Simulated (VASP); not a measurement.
Ba2Mg3Pb4 (a cell with a defect), 9 atoms in the cell. The cell holds a defect, 9 atoms: a = 4.985 Å, b = 4.985 Å, c = 12.074 Å, α = 90.00°, β = 90.00°, γ = 90.00°. 

- Program: VASP 6.6.1
- Task: single point
- Functional: PBE
- Potentials or basis: VASP PAW PBE potentials, release 64 (Pb_d, Mg, Ba_sv)
- Cutoff: 520 eV
- k mesh: 3 × 3 × 1
- Occupations: gaussian, width 0.1 eV
- Spin: no spin polarisation
- Dipole correction: no
- Further INCAR settings: ALGO = Normal; EDIFF = 1e-07; NBANDS = 51

Potentials or basis: VASP PAW PBE potentials, release 64 (Pb_d, Mg, Ba_sv).

Launch:

```bash
$ cat potpaw_PBE.64/Pb_d/POTCAR potpaw_PBE.64/Mg/POTCAR potpaw_PBE.64/Ba_sv/POTCAR > POTCAR
$ mpirun -np 1 vasp_std > vasp.out
```

Hardware: 1 thread of Intel(R) Xeon(R) Platinum 8559C (Emerald Rapids), with other jobs on the host.

**Question.** Estimate the wall time of this run.

**Answer.** Run time: 81 s on 1 thread of Intel(R) Xeon(R) Platinum 8559C (Emerald Rapids), with other jobs on the host, peak memory 0.37 GiB. Counts: scf iterations 14, k points 5.
